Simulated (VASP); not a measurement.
# GaAs: GW quasiparticle gap, part 2 of 4

Aim: the quasiparticle gap of GaAs, and what it costs to get it. The cell is of the wurtzite type, one of the forms listed for this formula. The start is a computed cell from the Materials Project.

VASP 6.6.1, plane waves and PAW; the level of theory is named at each step.

So far. Step 2 (Relaxation): At LDA, with these data sets, the largest force is down to 0.0045 eV/Å.

### Step 3. Ground state

This step: LDA; plane waves and PAW (As_GW, Ga_d_GW) (VASP 6.6.1).

The orbitals come from a self-consistent LDA run with a tight EDIFF and a narrow smearing. KPOINTS_OPT adds the bands along a path, which shows whether the mesh holds the band edges.

INCAR reads:

```
SYSTEM = GaAs
PREC = Accurate
ENCUT = 430
EDIFF = 1E-08
NELM = 100
ISMEAR = 0
SIGMA = 0.01
LREAL = .FALSE.
ALGO = Normal
GGA = CA
NBANDS = 24
LORBIT = 11
LWAVE = .TRUE.
LCHARG = .FALSE.
KPAR = 2
```

POSCAR reads:

```
GaAs
1.0
    3.9935904432      0.0000000000      0.0000000000
   -1.9967952216      3.4585507761      0.0000000000
    0.0000000000      0.0000000000      6.5861091900
As Ga
2 2
Direct
    0.6666666667      0.3333333333      0.8740159000
    0.3333333333      0.6666666667      0.3740159000
    0.6666666667      0.3333333333      0.4999841000
    0.3333333333      0.6666666667      0.9999841000
```

KPOINTS reads:

```
Automatic mesh
0
Gamma
3 3 2
0 0 0
```

KPOINTS_OPT reads:

```
Line mode
12
Line-mode
Reciprocal
  0.00000000   0.00000000   0.00000000 GAMMA
  0.50000000   0.00000000   0.00000000 M

  0.50000000   0.00000000   0.00000000 M
  0.33333333   0.33333333   0.00000000 K

  0.33333333   0.33333333   0.00000000 K
  0.00000000   0.00000000   0.00000000 GAMMA

  0.00000000   0.00000000   0.00000000 GAMMA
  0.00000000   0.00000000   0.50000000 A

  0.00000000   0.00000000   0.50000000 A
  0.50000000   0.00000000   0.50000000 L

  0.50000000   0.00000000   0.50000000 L
  0.33333333   0.33333333   0.50000000 H

  0.33333333   0.33333333   0.50000000 H
  0.00000000   0.00000000   0.50000000 A

  0.50000000   0.00000000   0.50000000 L
  0.50000000   0.00000000   0.00000000 M

  0.33333333   0.33333333   0.00000000 K
  0.33333333   0.33333333   0.50000000 H
```

PAW data sets: As_GW and Ga_d_GW (LDA family, release 64).

Started as:

```bash
$ mpirun -np 8 vasp_std
```

The program printed:

```text
[banner, memory and clock lines left out]
running    8 mpi-ranks, on    1 nodes
 distrk:  each k-point on    4 cores,    2 groups
 distr:  one band on    1 cores,    4 groups

 POSCAR found type information on POSCAR AsGa
 POSCAR found :  2 types and       4 ions
 [... a notice as in an earlier step ...]

 LDA part: xc-table for (Slater(with rela. corr.)+CA(PZ))
 , standard interpolation
 POSCAR, INCAR and KPOINTS ok, starting setup
 FFT: planning ... GRIDC
 FFT: planning ... GRID_SOFT
 FFT: planning ... GRID
 WAVECAR not read
 entering main loop
       N       E                     dE             d eps       ncg     rms          rms(c)
DAV:   1     0.315457819111E+03    0.31546E+03   -0.16755E+04   288   0.162E+03
DAV:   2     0.908739150575E+01   -0.30637E+03   -0.29982E+03   328   0.421E+02
DAV:   3    -0.178278125998E+02   -0.26915E+02   -0.26746E+02   384   0.150E+02
DAV:   4    -0.191316475303E+02   -0.13038E+01   -0.13032E+01   424   0.335E+01
DAV:   5    -0.191600191199E+02   -0.28372E-01   -0.28371E-01   432   0.399E+00    0.603E+00
DAV:   6    -0.187137086440E+02    0.44631E+00   -0.81510E-01   424   0.155E+01    0.340E+00
DAV:   7    -0.186171333769E+02    0.96575E-01   -0.30985E-01   408   0.348E+00    0.973E-01
DAV:   8    -0.186105501643E+02    0.65832E-02   -0.15507E-02   424   0.994E-01    0.156E-01
DAV:   9    -0.186104229541E+02    0.12721E-03   -0.26013E-03   344   0.468E-01    0.433E-02
DAV:  10    -0.186104853169E+02   -0.62363E-04   -0.15669E-04   400   0.810E-02    0.952E-03
DAV:  11    -0.186104880504E+02   -0.27336E-05   -0.97789E-06   440   0.226E-02    0.329E-03
DAV:  12    -0.186104885166E+02   -0.46619E-06   -0.17781E-06   472   0.795E-03    0.134E-03
DAV:  13    -0.186104884102E+02    0.10646E-06   -0.39627E-07   352   0.490E-03    0.177E-04
DAV:  14    -0.186104884135E+02   -0.33315E-08   -0.41159E-08   312   0.155E-03
   1 F= -.18610488E+02 E0= -.18610488E+02  d E =-.526705E-27
 Start KPOINTS_OPT (optional k-point list driver)
k-point batch [1-6\108]
       N       E                     dE             ncg
DAV:   1     0.553782453448E+03   -0.64703E+03      288
DAV:   2    -0.125365028865E+04   -0.18074E+04      328
DAV:   3    -0.141851832047E+04   -0.16487E+03      384
DAV:   4    -0.142606728256E+04   -0.75490E+01      376
DAV:   5    -0.142634519255E+04   -0.27791E+00      456
DAV:   6    -0.142635274838E+04   -0.75558E-02      376
DAV:   7    -0.142635306340E+04   -0.31502E-03      456
DAV:   8    -0.142635307429E+04   -0.10894E-04      384
DAV:   9    -0.142635307479E+04   -0.49313E-06      448
DAV:  10    -0.142635307480E+04   -0.13918E-07      296
DAV:  11    -0.142635307480E+04    0.30468E-09      288
[...]
k-point batch [103-108\108]
       N       E                     dE             ncg
DAV:   1     0.464171932714E+03   -0.60863E+04      288
DAV:   2    -0.137764199170E+04   -0.18418E+04      344
DAV:   3    -0.153489441650E+04   -0.15725E+03      376
DAV:   5    -0.154313484893E+04   -0.13483E+00      424
DAV:   6    -0.154313886110E+04   -0.40122E-02      368
DAV:   7    -0.154313898716E+04   -0.12606E-03      424
DAV:   8    -0.154313899103E+04   -0.38772E-05      392
DAV:   9    -0.154313899119E+04   -0.15890E-06      440
DAV:  10    -0.154313899119E+04   -0.11892E-08      224
 writing wavefunctions
```

The job ended after 9.6 s (8 MPI ranks of Intel Xeon 6975P-C (Granite Rapids), shared host; peak memory 1.1 GiB).

OUTCAR, selected parts (step 3):

```text
 Found      6 irreducible k-points:

   k-points           NKPTS =      6   k-points in BZ     NKDIM =      6   number of bands    NBANDS=     24

   ENCUT  =  430.0 eV  31.60 Ry    5.62 a.u.   6.75  6.75 11.14*2*pi/ulx,y,z

   NELECT =      36.0000    total number of electrons

 E-fermi :   3.8798

 k-point     1 :       0.0000    0.0000    0.0000
  band No.  band energies     occupation
    ...
     14       2.5435      2.00000
     15       2.5435      2.00000
     16       3.6045      2.00000
     17       3.8054      2.00000
     18       3.8054      2.00000
     19       4.0605      0.00000
     20       4.3101      0.00000
     21       7.1747      0.00000
     22       7.1747      0.00000
     23       7.5220      0.00000
    ...

 k-point     2 :       0.3333   -0.0000    0.0000
  band No.  band energies     occupation
    ...
     14      -0.9438      2.00000
     15      -0.4983      2.00000
     16       1.3342      2.00000
     17       2.1251      2.00000
     18       2.8228      2.00000
     19       5.1664      0.00000
     20       6.0337      0.00000
     21       7.6410      0.00000
     22       8.2698      0.00000
     23       8.3975      0.00000
    ...

  Total       -0.3995566     -0.3995566     -2.1607906      0.0000000      0.0000000      0.0000000
  in kB       -7.0372391     -7.0372391    -38.0571839      0.0000000      0.0000000      0.0000000
  external PRESSURE =     -17.3772207 kB  Pullay stress =       0.0000000 kB

  energy-cutoff  :      430.00
  volume of cell :       90.97
      direct lattice vectors                 reciprocal lattice vectors
     3.993590443  0.000000000  0.000000000     0.250401240  0.144569223  0.000000000
    -1.996795222  3.458550776  0.000000000     0.000000000  0.289138447  0.000000000
     0.000000000  0.000000000  6.586109190     0.000000000  0.000000000  0.151834713

 POSITION                                       TOTAL-FORCE (eV/Angst)
 -----------------------------------------------------------------------------------
      1.99680      1.15285      5.75636        -0.000000     -0.000000     -0.045916
     -0.00000      2.30570      2.46331         0.000000      0.000000     -0.045916
      1.99680      1.15285      3.29295         0.000000     -0.000000      0.045916
     -0.00000      2.30570      6.58600        -0.000000      0.000000      0.045916
 -----------------------------------------------------------------------------------
    total drift:                                0.000000      0.000000      0.000695

  FREE ENERGIE OF THE ION-ELECTRON SYSTEM (eV)
  ---------------------------------------------------
  free  energy   TOTEN  =       -18.6104884135 eV

  energy  without entropy=      -18.6104884135  energy(sigma->0) =      -18.61048841

 total charge
# of ion       s       p       d       tot
------------------------------------------
    1        1.183   1.602   0.029   2.814
    2        1.183   1.602   0.029   2.814
    3        0.865   0.814   9.946  11.625
    4        0.865   0.814   9.946  11.625
--------------------------------------------------
tot          4.095   4.832  19.951  28.878

[... 5 parts as in an earlier step ...]

[... 6 further parts left out ...]
```

This step gave:

* free energy (TOTEN): -18.61 eV
* Fermi energy: 3.880 eV
* pressure: -1.738 GPa
* least gap on mesh and path: 0.2551 eV
* least direct gap on mesh and path: 0.2551 eV

The highest empty bands on the path are converged less tightly, to about 0.1 eV. The electronic bands at the labelled points (eV, zero at the valence-band top; v1 is the highest filled band, c1 the lowest empty one):

```
          point     v4     v3     v2     v1    c1    c2    c3    c4
              Γ  -1.26  -0.20   0.00   0.00  0.26  0.50  3.37  3.37
0.45 of the way  -3.28  -2.05  -0.93  -0.61  1.62  2.14  3.95  4.16
              M  -4.17  -2.75  -2.48  -1.24  1.15  2.14  3.65  4.46
0.45 of the way  -4.18  -3.38  -2.58  -2.11  2.57  2.74  3.33  5.08
              K  -4.60  -3.12  -3.12  -2.87  2.05  4.61  4.61  6.12
0.45 of the way  -4.08  -3.10  -1.53  -1.41  2.86  2.94  3.64  3.77
              Γ  -1.26  -0.20   0.00   0.00  0.26  0.50  3.37  3.37
0.55 of the way  -1.09  -1.09  -0.28  -0.28  0.74  1.60  3.65  3.65
              A  -0.72  -0.72  -0.72  -0.72  1.24  1.24  4.19  4.19
0.55 of the way  -2.51  -2.51  -1.64  -1.64  1.81  1.81  3.85  3.85
              L  -2.25  -2.25  -2.12  -2.12  1.11  1.11  2.78  2.78
0.45 of the way  -3.16  -3.16  -1.93  -1.93  1.70  1.70  3.62  3.62
              H  -3.91  -3.91  -1.78  -1.78  1.91  1.91  4.58  4.58
0.55 of the way  -2.40  -2.40  -2.01  -2.01  2.78  2.78  3.70  3.70
              A  -0.72  -0.72  -0.72  -0.72  1.24  1.24  4.19  4.19
      jump to L  -2.25  -2.25  -2.12  -2.12  1.11  1.11  2.78  2.78
0.45 of the way  -3.42  -2.55  -1.95  -1.59  1.08  1.31  3.44  3.82
              M  -4.17  -2.75  -2.48  -1.24  1.15  2.14  3.65  4.46
      jump to K  -4.60  -3.12  -3.12  -2.87  2.05  4.61  4.61  6.12
0.45 of the way  -4.45  -3.18  -2.60  -2.60  2.68  3.30  3.30  5.98
              H  -3.91  -3.91  -1.78  -1.78  1.91  1.91  4.58  4.58
```

Of the projections kept (As, Ga), the largest for each band there; the rest of the weight can lie on other orbitals:

| point | v4 | v3 | v2 | v1 | c1 | c2 | c3 | c4 |
| --- | --- | --- | --- | --- | --- | --- | --- | --- |
| Γ | As 0.65 | As 0.73 | As 0.76 | As 0.76 | Ga 0.52 | Ga 0.62 | Ga 0.83 | Ga 0.83 |
| M | As 0.56 | As 0.61 | As 0.60 | As 0.65 | Ga 0.63 | Ga 0.55 | As 0.68 | Ga 0.67 |
| K | As 0.58 | As 0.59 | As 0.59 | As 0.61 | Ga 0.64 | As 0.62 | As 0.62 | Ga 0.77 |
| Γ | As 0.65 | As 0.73 | As 0.76 | As 0.76 | Ga 0.52 | Ga 0.62 | Ga 0.83 | Ga 0.83 |
| A | As 0.68 | As 0.68 | As 0.68 | As 0.68 | Ga 0.60 | Ga 0.60 | Ga 0.71 | Ga 0.71 |
| L | As 0.61 | As 0.61 | As 0.62 | As 0.62 | Ga 0.61 | Ga 0.61 | Ga 0.64 | Ga 0.64 |

The electronic bands as a text plot (rows in eV, shown from -7.0 to 2.8 only):

```
    2.6 |          +      +                       +++++       ++
    2.2 |   +++++++ ++++   +         ++          +          ++
    1.8 |  ++               +    +  +  +    +++++          +    +
    1.4 | ++ +++++              + ++    ++ +           ++++++
    0.9 |+                   + + ++       +              ++
    0.5 |+                    +++
    0.1 |*                   *+*
   -0.3 |***                *** **
   -0.7 |*  **             *** *  ***                  **
   -1.1 | * ******        *   **** * *                **    *
   -1.5 |***             *   *      * **             *    **
   -1.9 | *** *   *     *   *   *       **********  * *  **     *
   -2.3 |    * *** *   *   **        *******      ****   * **  *
   -2.7 |  *  **********  * *    *          *     *      ******
   -3.1 |   *     *  *   * *                                 **
   -3.5 |          ** *** **                 *   *        *    *
   -4.0 |   **    *     ***       *           ***          **   *
   -4.4 |    ***** ** ** *         **                 ***     **
   -4.8 |            *  *         *  *               *       *
   -5.2 |     *                       **            *
   -5.6 |      *                 *                 *
   -6.0 |       ***** **        *       *         *        **
   -6.4 |            **                  *                *  **
   -6.8 |************  *********          ********       ****  **
         Γ      M    K        Γ   A       L    H       A|L M|K  H
```

The cell has a gap of 0.255 eV on mesh and path. Spin-orbit coupling is left out, which can shift or reorder these edges.

### Step 4. Empty bands, pseudo set GW light

ALGO = Exact makes the empty bands from the converged ground state in one step. LOPTICS writes the k-derivatives of the orbitals (WAVEDER), which give the long-wavelength limit of the screening.

INCAR reads:

```
SYSTEM = GaAs
PREC = Accurate
ENCUT = 430
ISMEAR = 0
SIGMA = 0.01
LREAL = .FALSE.
GGA = CA
NBANDS = 504
ALGO = Exact
NELM = 1
LWAVE = .TRUE.
LCHARG = .FALSE.
LOPTICS = .TRUE.
NEDOS = 1000
CSHIFT = 0.1
```

POSCAR is that of step 3.

KPOINTS is that of step 3.

Started as:

```bash
$ mpirun -np 8 vasp_std
```

The program printed:

```text
[banner, memory and clock lines left out]
running    8 mpi-ranks, on    1 nodes
 distrk:  each k-point on    8 cores,    1 groups
 distr:  one band on    1 cores,    8 groups

 POSCAR found type information on POSCAR AsGa
 POSCAR found :  2 types and       4 ions
 [... a notice as in an earlier step ...]

 LDA part: xc-table for (Slater(with rela. corr.)+CA(PZ))
 , standard interpolation
 found WAVECAR, reading the header
  number of bands has changed, file:    24 present:   504
  trying to continue reading WAVECAR, but it might fail
 POSCAR, INCAR and KPOINTS ok, starting setup
 FFT: planning ... GRIDC
 FFT: planning ... GRID_SOFT
 FFT: planning ... GRID
 reading WAVECAR
 random initialization beyond band           24
 the WAVECAR file was read successfully
 initial charge from wavefunction
 entering main loop
       N       E                     dE             d eps       ncg     rms          rms(c)
DIA:   1    -0.186104884138E+02   -0.18610E+02    0.00000E+00     0   0.000E+00
   1 F= -.18610488E+02 E0= -.18610488E+02  d E =-.151227E-54
 writing wavefunctions
 optical routines
 imaginary and real dielectric function
 recalculating local potential from charge density
 direction            1
 direction            2
 direction            3
```

The job ended after 9 s (8 MPI ranks; peak memory 1.7 GiB).

From OUTCAR (step 4):

```text
 Found      6 irreducible k-points:

   k-points           NKPTS =      6   k-points in BZ     NKDIM =      6   number of bands    NBANDS=    504

   NELECT =      36.0000    total number of electrons

 E-fermi :   3.9144

 k-point     1 :       0.0000    0.0000    0.0000
  band No.  band energies     occupation
    ...
     14       2.5435      2.00000
     15       2.5435      2.00000
     16       3.6045      2.00000
     17       3.8054      2.00000
     18       3.8054      2.00000
     19       4.0605      0.00000
     20       4.3100      0.00000
     21       7.1747      0.00000
     22       7.1747      0.00000
     23       7.5220      0.00000
    ...

 k-point     6 :       0.3333    0.3333    0.5000
  band No.  band energies     occupation
    ...
     14      -3.0265      2.00000
     15      -0.1072      2.00000
     16      -0.1072      2.00000
     17       2.0260      2.00000
     18       2.0260      2.00000
     19       5.7119      0.00000
     20       5.7119      0.00000
     21       8.3819      0.00000
     22       8.3819      0.00000
     23       9.8803      0.00000
    ...

  Total       -0.3964555     -0.3964555     -2.1575934      0.0000000      0.0000000      0.0000000
  in kB       -6.9826198     -6.9826198    -38.0008743      0.0000000      0.0000000      0.0000000
  external PRESSURE =     -17.3220379 kB  Pullay stress =       0.0000000 kB

 POSITION                                       TOTAL-FORCE (eV/Angst)
 -----------------------------------------------------------------------------------
      1.99680      1.15285      5.75636        -0.000000      0.000000     -0.045906
     -0.00000      2.30570      2.46331         0.000000     -0.000000     -0.045906
      1.99680      1.15285      3.29295        -0.000000      0.000000      0.045906
     -0.00000      2.30570      6.58600        -0.000000      0.000000      0.045906
 -----------------------------------------------------------------------------------
    total drift:                                0.000000      0.000000      0.000660

  FREE ENERGIE OF THE ION-ELECTRON SYSTEM (eV)
  ---------------------------------------------------
  free  energy   TOTEN  =       -18.6104884138 eV

  energy  without entropy=      -18.6104884138  energy(sigma->0) =      -18.61048841

 plasma frequency squared (from intraband transitions) (eV^2)
  --------------------------------------------------------------------------------------
       0.000       0.000       0.000
      -0.000       0.000       0.000
       0.000       0.000       0.000

[... 12 parts as in an earlier step ...]

[... 1 further part left out ...]
```

The gap is read on the k-mesh alone, so it is an upper bound where the band edges lie off the mesh.

A gap read on the k-mesh alone can miss the band edges.

Numbers from this step:

* gap on the k-mesh: 0.2551 eV
* least direct gap on the k-mesh: 0.2551 eV

WAVECAR now holds 504 bands for 36 electrons. Its independent-particle dielectric tensor has xx, yy, zz = 1503.2, 1503.2, 360.4 on this mesh, which isn't tested for convergence in mesh or bands and lacks local fields. A value this large is set by the few k points at the smallest gap, and it enters the screening of any GW step.

(Part 2 of 4 ends here.)

[Lines on the potential files, build, host, timing and source positions are cut from VASP's logs without a mark.]

[Logs are printed without paths, hosts, clocks, repeated set-up lines and the standing remarks that a program may print on its own settings, such as how far it seeks lower states.]

[Hosts, paths, dates, database ids (printed as entryN), source tags and the programs' standing remarks are cut or masked in the printed files.]

[Pressures printed for these runs are not shown converged in the cutoff: they can be off by several GPa and have the wrong sign.]

[In band tables of VASP the shares of atoms and orbitals are scaled to a sum of 1 inside the atoms' spheres.]
